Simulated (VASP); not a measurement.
# Ta2Se (P4/nmm) in VASP: notebook

The runs below take Ta2Se through single point, relaxation of cell and atoms, relaxation of shape and atoms at fixed volume, with PBEsol.

All numbers are computed with VASP 6.6.1; they aren't measurements. Logs are shortened: lines on timing, memory, paths and dates and some standing lists are left out, and cuts for length are marked.

**1. The cell of the first run**

The structure is tetragonal, space group P4/nmm (No. 129). The conventional cell has a = 3.358 Å, b = 3.358 Å, c = 9.848 Å, α = 90.00°, β = 90.00°, γ = 90.00°. Ta (site symmetry 4mm) has 4 Se at 2.66 Å and 9 Ta at 2.88 to 3.36 Å within 3.5 Å. Ta (site symmetry 4mm) has 13 Ta at 2.81 to 3.36 Å and 1 Se at 2.83 Å within 3.7 Å. Within 3.6 Å of Se (site symmetry 4mm) lie 5 Ta at 2.66 to 2.83 Å and 8 Se at 3.36 to 3.59 Å.

**2. Single point, PBEsol**

Contents of INCAR:

```
SYSTEM = Ta2Se
ALGO     = Normal         ! electronic algorithm
EDIFF    = 1E-6           ! SCF threshold, eV
ENCUT    = 520            ! plane-wave cutoff, eV
GGA      = PS             ! functional
ISIF     = 2              ! what is computed and relaxed
ISMEAR   = 0              ! smearing method
LASPH    = .True.         ! aspherical terms in the spheres
LCHARG   = .False.        ! write CHGCAR
LREAL    = .False.        ! projectors in reciprocal space
LWAVE    = .False.        ! write WAVECAR
NBANDS   = 37             ! bands
NELM     = 100            ! most SCF steps
PREC     = Accurate       ! precision mode
SIGMA    = 0.1            ! smearing width, eV
```

Contents of KPOINTS:

```
k-points
0
Gamma
  10 10 4
  0 0 0
```

Contents of POSCAR:

```
Ta2Se
1.0
    3.3576439732      0.0000000000      0.0000000000
    0.0000000000      3.3576439732      0.0000000000
    0.0000000000      0.0000000000      9.8479334996
Ta Se
4 2
Direct
    0.5000000000      0.0000000000      0.7585486685
    0.0000000000      0.5000000000      0.2414513315
    0.5000000000      0.0000000000      0.0761793327
    0.0000000000      0.5000000000      0.9238206673
    0.5000000000      0.0000000000      0.3636006173
    0.0000000000      0.5000000000      0.6363993827
```

Potentials or basis: VASP PAW PBE potentials, release 64 (Ta_pv, Se).

The run is started by

```
$ cat potpaw_PBE.64/Ta_pv/POTCAR potpaw_PBE.64/Se/POTCAR > POTCAR
$ mpirun -np 1 vasp_std > vasp.out
```

OUTCAR:

```text
SYSTEM = Ta2Se
   EDIFF = 1E-6
   ENCUT = 520
   GGA = PS
   ISIF = 2
   ISMEAR = 0
   LASPH = .True.
   LREAL = .False.
   NELM = 100
   PREC = Accurate

 ion  position               nearest neighbor table
   1  0.500  0.000  0.759-   6 2.66   6 2.66   6 2.66   6 2.66   4 2.88   4 2.88   4 2.88   4 2.88
                             3 3.13
   2  0.000  0.500  0.241-   5 2.66   5 2.66   5 2.66   5 2.66   3 2.88   3 2.88   3 2.88   3 2.88
                             4 3.13
   3  0.500  0.000  0.076-   4 2.81   4 2.81   4 2.81   4 2.81   5 2.83   2 2.88   2 2.88   2 2.88
                             2 2.88   1 3.13
   4  0.000  0.500  0.924-   3 2.81   3 2.81   3 2.81   3 2.81   6 2.83   1 2.88   1 2.88   1 2.88
                             1 2.88   2 3.13
   5  0.500  0.000  0.364-   2 2.66   2 2.66   2 2.66   2 2.66   3 2.83
   6  0.000  0.500  0.636-   1 2.66   1 2.66   1 2.66   1 2.66   4 2.83

  LATTYP: Found a simple tetragonal cell.
 ALAT       =     3.3576439732
 C/A-ratio  =     2.9329891967

  Lattice vectors:

 A1 = (   3.3576439732,   0.0000000000,   0.0000000000)
 A2 = (   0.0000000000,   3.3576439732,   0.0000000000)
 A3 = (   0.0000000000,   0.0000000000,   9.8479334996)

Analysis of symmetry for initial positions (statically):
=====================================================================
 Subroutine PRICEL returns:
 Original cell was already a primitive cell.

 Routine SETGRP: Setting up the symmetry group for a
 simple tetragonal supercell.

 Subroutine GETGRP returns: Found 16 space group operations
 (whereof  8 operations were pure point group operations)
 out of a pool of 16 trial point group operations.

The static configuration has the point symmetry D_2d.
 The point group associated with its full space group is D_4h.

Analysis of symmetry for dynamics (positions and initial velocities):
=====================================================================
 Subroutine PRICEL returns:
 Original cell was already a primitive cell.

 Routine SETGRP: Setting up the symmetry group for a
 simple tetragonal supercell.

 Subroutine GETGRP returns: Found 16 space group operations
 (whereof  8 operations were pure point group operations)
 out of a pool of 16 trial point group operations.

The dynamic configuration has the point symmetry D_2d.
 The point group associated with its full space group is D_4h.

 Subroutine INISYM returns: Found 16 space group operations
 (whereof  8 operations are pure point group operations),
 and found     1 'primitive' translations

----------------------------------------------------------------------------------------

                                     Primitive cell

  volume of cell :     111.0234

  direct lattice vectors                    reciprocal lattice vectors
     3.357643973  0.000000000  0.000000000     0.297827884  0.000000000  0.000000000
     0.000000000  3.357643973  0.000000000     0.000000000  0.297827884  0.000000000
     0.000000000  0.000000000  9.847933500     0.000000000  0.000000000  0.101544146

  length of vectors
     3.357643973  3.357643973  9.847933500     0.297827884  0.297827884  0.101544146

  position of ions in fractional coordinates (direct lattice)
     0.500000000  0.000000000  0.758548668
     0.000000000  0.500000000  0.241451332
     0.500000000  0.000000000  0.076179333
     0.000000000  0.500000000  0.923820667
     0.500000000  0.000000000  0.363600617
     0.000000000  0.500000000  0.636399383

  ion indices of the primitive-cell ions
   primitive index   ion index
                 1           1
                 2           2
                 3           3
                 4           4
                 5           5
                 6           6

----------------------------------------------------------------------------------------

 KPOINTS: k-points

Automatic generation of k-mesh.
 Grid dimensions read from file:
 generate k-points for:   10   10    4

 Generating k-lattice:

  Cartesian coordinates                     Fractional coordinates (reciprocal lattice)
     0.029782788  0.000000000  0.000000000     0.100000000  0.000000000  0.000000000
     0.000000000  0.029782788  0.000000000     0.000000000  0.100000000  0.000000000
     0.000000000  0.000000000  0.025386037     0.000000000  0.000000000  0.250000000

  Length of vectors
     0.029782788  0.029782788  0.025386037

  Shift w.r.t. Gamma in fractional coordinates (k-lattice)
     0.000000000  0.000000000  0.000000000

 Subroutine IBZKPT returns following result:
 ===========================================

 Found     63 irreducible k-points:

 Following reciprocal coordinates:
            Coordinates               Weight
  0.000000  0.000000  0.000000      1.000000
  0.100000  0.000000  0.000000      4.000000
  0.200000  0.000000  0.000000      4.000000
  0.300000  0.000000  0.000000      4.000000
  0.400000  0.000000  0.000000      4.000000
  0.500000  0.000000  0.000000      2.000000
[... 16 lines left out ...]
  0.100000  0.000000  0.250000      8.000000
  0.200000  0.000000  0.250000      8.000000
 [... further k-points ...]
   k-points           NKPTS =     63   k-points in BZ     NKDIM =     63   number of bands    NBANDS=     37
   number of dos      NEDOS =    301   number of ions     NIONS =      6
   total plane-waves  NPLWV =  62720
   dimension x,y,z NGX =    28 NGY =   28 NGZ =   80
   dimension x,y,z NGXF=    56 NGYF=   56 NGZF=  160
   ions per type =               4   2
   NGX,Y,Z   is equivalent  to a cutoff of  13.86, 13.86, 13.51 a.u.
   NGXF,Y,Z  is equivalent  to a cutoff of  27.73, 27.73, 27.01 a.u.
 SYSTEM =  Ta2Se
   PREC   = accura    normal or accurate (medium, high low for compatibility)
   ISTART =      0    job   : 0-new  1-cont  2-samecut
   ICHARG =      2    charge: 1-file 2-atom 10-const
   ISPIN  =      1    spin polarized calculation?
   LNONCOLLINEAR =      F non collinear calculations
   LSORBIT =      F    spin-orbit coupling
   LASPH  =      T    aspherical Exc in radial PAW
   ENCUT  =  520.0 eV  38.22 Ry    6.18 a.u.   6.24  6.24 18.31*2*pi/ulx,y,z
   NELM   =    100;   NELMIN=  2; NELMDL= -5     # of ELM steps
   EDIFF  = 0.1E-05   stopping-criterion for ELM
   LREAL  =      F    real-space projection
   EDIFFG = 0.1E-04   stopping-criterion for IOM
   NSW    =      0    number of steps for IOM
   IBRION =     -1    ionic relax: 0-MD 1-quasi-New 2-CG
   NFREE  =      0    steps in history (QN), initial steepest desc. (CG)
   ISIF   =      2    stress and relaxation
   ISYM   =      2    0-nonsym 1-usesym 2-fastsym
   POTIM  = 0.5000    time-step for ionic-motion
   TEBEG  =    0.0;   TEEND  =   0.0 temperature during run
   PSTRESS=    0.0 pullay stress
   NELECT =      56.0000    total number of electrons
   NUPDOWN=      -1.0000    fix difference up-down
   EMIN   =  10.00;   EMAX   =-10.00  energy-range for DOS
   EFERMI =   0.00;   METHOD = LEGACY
   ISMEAR =     0;   SIGMA  =   0.10  broadening in eV -4-tet -1-fermi 0-gaus
   EFERMI_NEDOS =   21; number of points for ismear=-14 and -15
   IALGO  =     38    algorithm
   IMIX   =      4    mixing-type and parameters
     AMIX     =   0.40;   BMIX     =  1.00
     AMIX_MAG =   1.60;   BMIX_MAG =  1.00
  volume/ion in A,a.u.               =      18.50       124.87
  Fermi-wavevector in a.u.,A,eV,Ry     =   1.303165  2.462625 23.105941  1.698239
  Thomas-Fermi vector in A             =   2.434185
   LORBIT       =      0    0 simple, 1 ext, 2 COOP (PROOUT), +10 PAW based schemes
   GGA     = PS    functional components
   LHFCALC =     F    Hartree Fock is set to
   AEXX    =    0.0000 exact exchange contribution
   IVDW    =     0    specifies the selected vdW correction
   LEPSILON=     F    determine dielectric tensor
   LRPA    =     F    only Hartree local field effects (RPA)
 non-spin polarized calculation
 Gauss-broadening in eV      SIGMA  =   0.10
  energy-cutoff  :      520.00
  volume of cell :      111.02
 maximum number of plane-waves:      3020
 NGX is ok and might be reduce to    28
   NGX = 13   NGY = 13   NGZ = 37

 number of electron      55.9999994 magnetization

 Free energy of the ion-electron system (eV)
  ---------------------------------------------------
  ext. energy  EPLUGINS =         0.00000000
  ---------------------------------------------------
  free energy    TOTEN  =       -60.79266868 eV

  energy without entropy =      -60.77323792  energy(sigma->0) =      -60.78295330

 E-fermi :   6.3577     XC(G=0): -11.9511

 val. band max:        6.3564799555   @ k =   0.1000   0.0000   0.2500
 cond. band min:       6.3674869989   @ k =   0.1000   0.0000   0.2500
 fundamental gap:      0.0110070434
 Fermi energy:         6.3576675250

 k-point     1 :       0.0000    0.0000    0.0000
  band No.  band energies     occupation
      1     -28.5560      2.00000
      2     -28.5560      2.00000
      3     -28.5336      2.00000
      4     -28.5336      2.00000
      5     -28.4909      2.00000
      6     -28.4367      2.00000
[... 29 lines left out ...]
     36       8.8835      0.00000
     37       8.8909      0.00000

 k-point     2 :       0.1000    0.0000    0.0000
  band No.  band energies     occupation
      1     -28.5747      2.00000
      2     -28.5651      2.00000
      3     -28.5493      2.00000
      4     -28.5293      2.00000
      5     -28.4988      2.00000
      6     -28.4359      2.00000
[... 29 lines left out ...]
     36       9.0192      0.00000
     37       9.0987      0.00000

 k-point     3 :       0.2000    0.0000    0.0000
  band No.  band energies     occupation
      1     -28.6397      2.00000
      2     -28.6245      2.00000
      3     -28.5317      2.00000
      4     -28.5194      2.00000
      5     -28.5177      2.00000
      6     -28.4377      2.00000
[... 29 lines left out ...]
     36       8.9219      0.00000
     37       9.4826      0.00000

 k-point     4 :       0.3000    0.0000    0.0000
  band No.  band energies     occupation
      1     -28.7199      2.00000
      2     -28.6921      2.00000
      3     -28.5373      2.00000
      4     -28.5104      2.00000
      5     -28.5030      2.00000
      6     -28.4506      2.00000
[... 29 lines left out ...]
     36       9.7632      0.00000
     37       9.8978      0.00000
[... 683 lines left out ...]
      1     -28.5560      2.00000
      2     -28.5560      2.00000
      3     -28.5337      2.00000
      4     -28.5337      2.00000
      5     -28.4912      2.00000
      6     -28.4364      2.00000
[... 29 lines left out ...]
     36       8.9384      0.00000
     37       8.9387      0.00000

 k-point    23 :       0.1000    0.0000    0.2500
  band No.  band energies     occupation
      1     -28.5747      2.00000
      2     -28.5651      2.00000
      3     -28.5492      2.00000
      4     -28.5293      2.00000
      5     -28.4990      2.00000
      6     -28.4356      2.00000
[... 29 lines left out ...]
     36       8.8317      0.00000
     37       9.2501      0.00000

 k-point    24 :       0.2000    0.0000    0.2500
  band No.  band energies     occupation
      1     -28.6396      2.00000
      2     -28.6245      2.00000
      3     -28.5317      2.00000
      4     -28.5196      2.00000
      5     -28.5177      2.00000
      6     -28.4375      2.00000
[... 29 lines left out ...]
     36       9.1045      0.00000
     37       9.4691      0.00000

 [... further k-points ...]

------------------------ aborting loop because EDIFF is reached ----------------------------------------

  FORCE on cell =-STRESS in cart. coord.  units (eV):
  Direction    XX          YY          ZZ          XY          YZ          ZX
  --------------------------------------------------------------------------------------
  -------------------------------------------------------------------------------------
  Total        0.2059410      0.2059410      0.1758024      0.0000000      0.0000000     -0.0000000
  in kB        2.9719323      2.9719323      2.5370026      0.0000000      0.0000000     -0.0000000
  external PRESSURE =       2.8269558 kB  Pullay stress =       0.0000000 kB

 VOLUME and BASIS-vectors are now :
 -----------------------------------------------------------------------------
  energy-cutoff  :      520.00
  volume of cell :      111.02
      direct lattice vectors                 reciprocal lattice vectors
     3.357643973  0.000000000  0.000000000     0.297827884  0.000000000  0.000000000
     0.000000000  3.357643973  0.000000000     0.000000000  0.297827884  0.000000000
     0.000000000  0.000000000  9.847933500     0.000000000  0.000000000  0.101544146

 POSITION                                       TOTAL-FORCE (eV/Angst)
 -----------------------------------------------------------------------------------
      1.67882      0.00000      7.47014        -0.000000     -0.000000      0.015105
      0.00000      1.67882      2.37780         0.000000      0.000000     -0.015105
      1.67882      0.00000      0.75021         0.000000     -0.000000     -0.007853
      0.00000      1.67882      9.09772         0.000000      0.000000      0.007853
      1.67882      0.00000      3.58071        -0.000000     -0.000000      0.036181
      0.00000      1.67882      6.26722        -0.000000     -0.000000     -0.036181
 -----------------------------------------------------------------------------------
    total drift:                                0.000000      0.000000      0.000000

  FREE ENERGIE OF THE ION-ELECTRON SYSTEM (eV)
  ---------------------------------------------------
  free  energy   TOTEN  =       -60.7926686806 eV

  energy  without entropy=      -60.7732379204  energy(sigma->0) =      -60.78295330
```

Run time: 3.7 min. Hardware: 1 thread of Intel Xeon Platinum 8259CL at 2.50GHz (Skylake/Cascade Lake), shared host; peak memory 0.37 GiB.

What came out:

```yaml
Free_energy: -60.7927 eV
Pressure: 0.3 GPa
Largest_force: 0.036 eV/Å
Band_gap_on_the_k_mesh: zero (bands 28 and 29 overlap by 0.37 eV)
```

Forces on the atoms (eV/Å):
```
Ta   0.000  0.000  0.015
Ta   0.000  0.000 -0.015
Ta   0.000  0.000 -0.008
Ta   0.000  0.000  0.008
Se   0.000  0.000  0.036
Se   0.000  0.000 -0.036
```

Caveat: the PAW data sets were made with another functional, which shifts forces and pressure a little; spin-orbit coupling is left out, which moves the levels of the heavy elements.

(Part 1 of 2 ends here.)
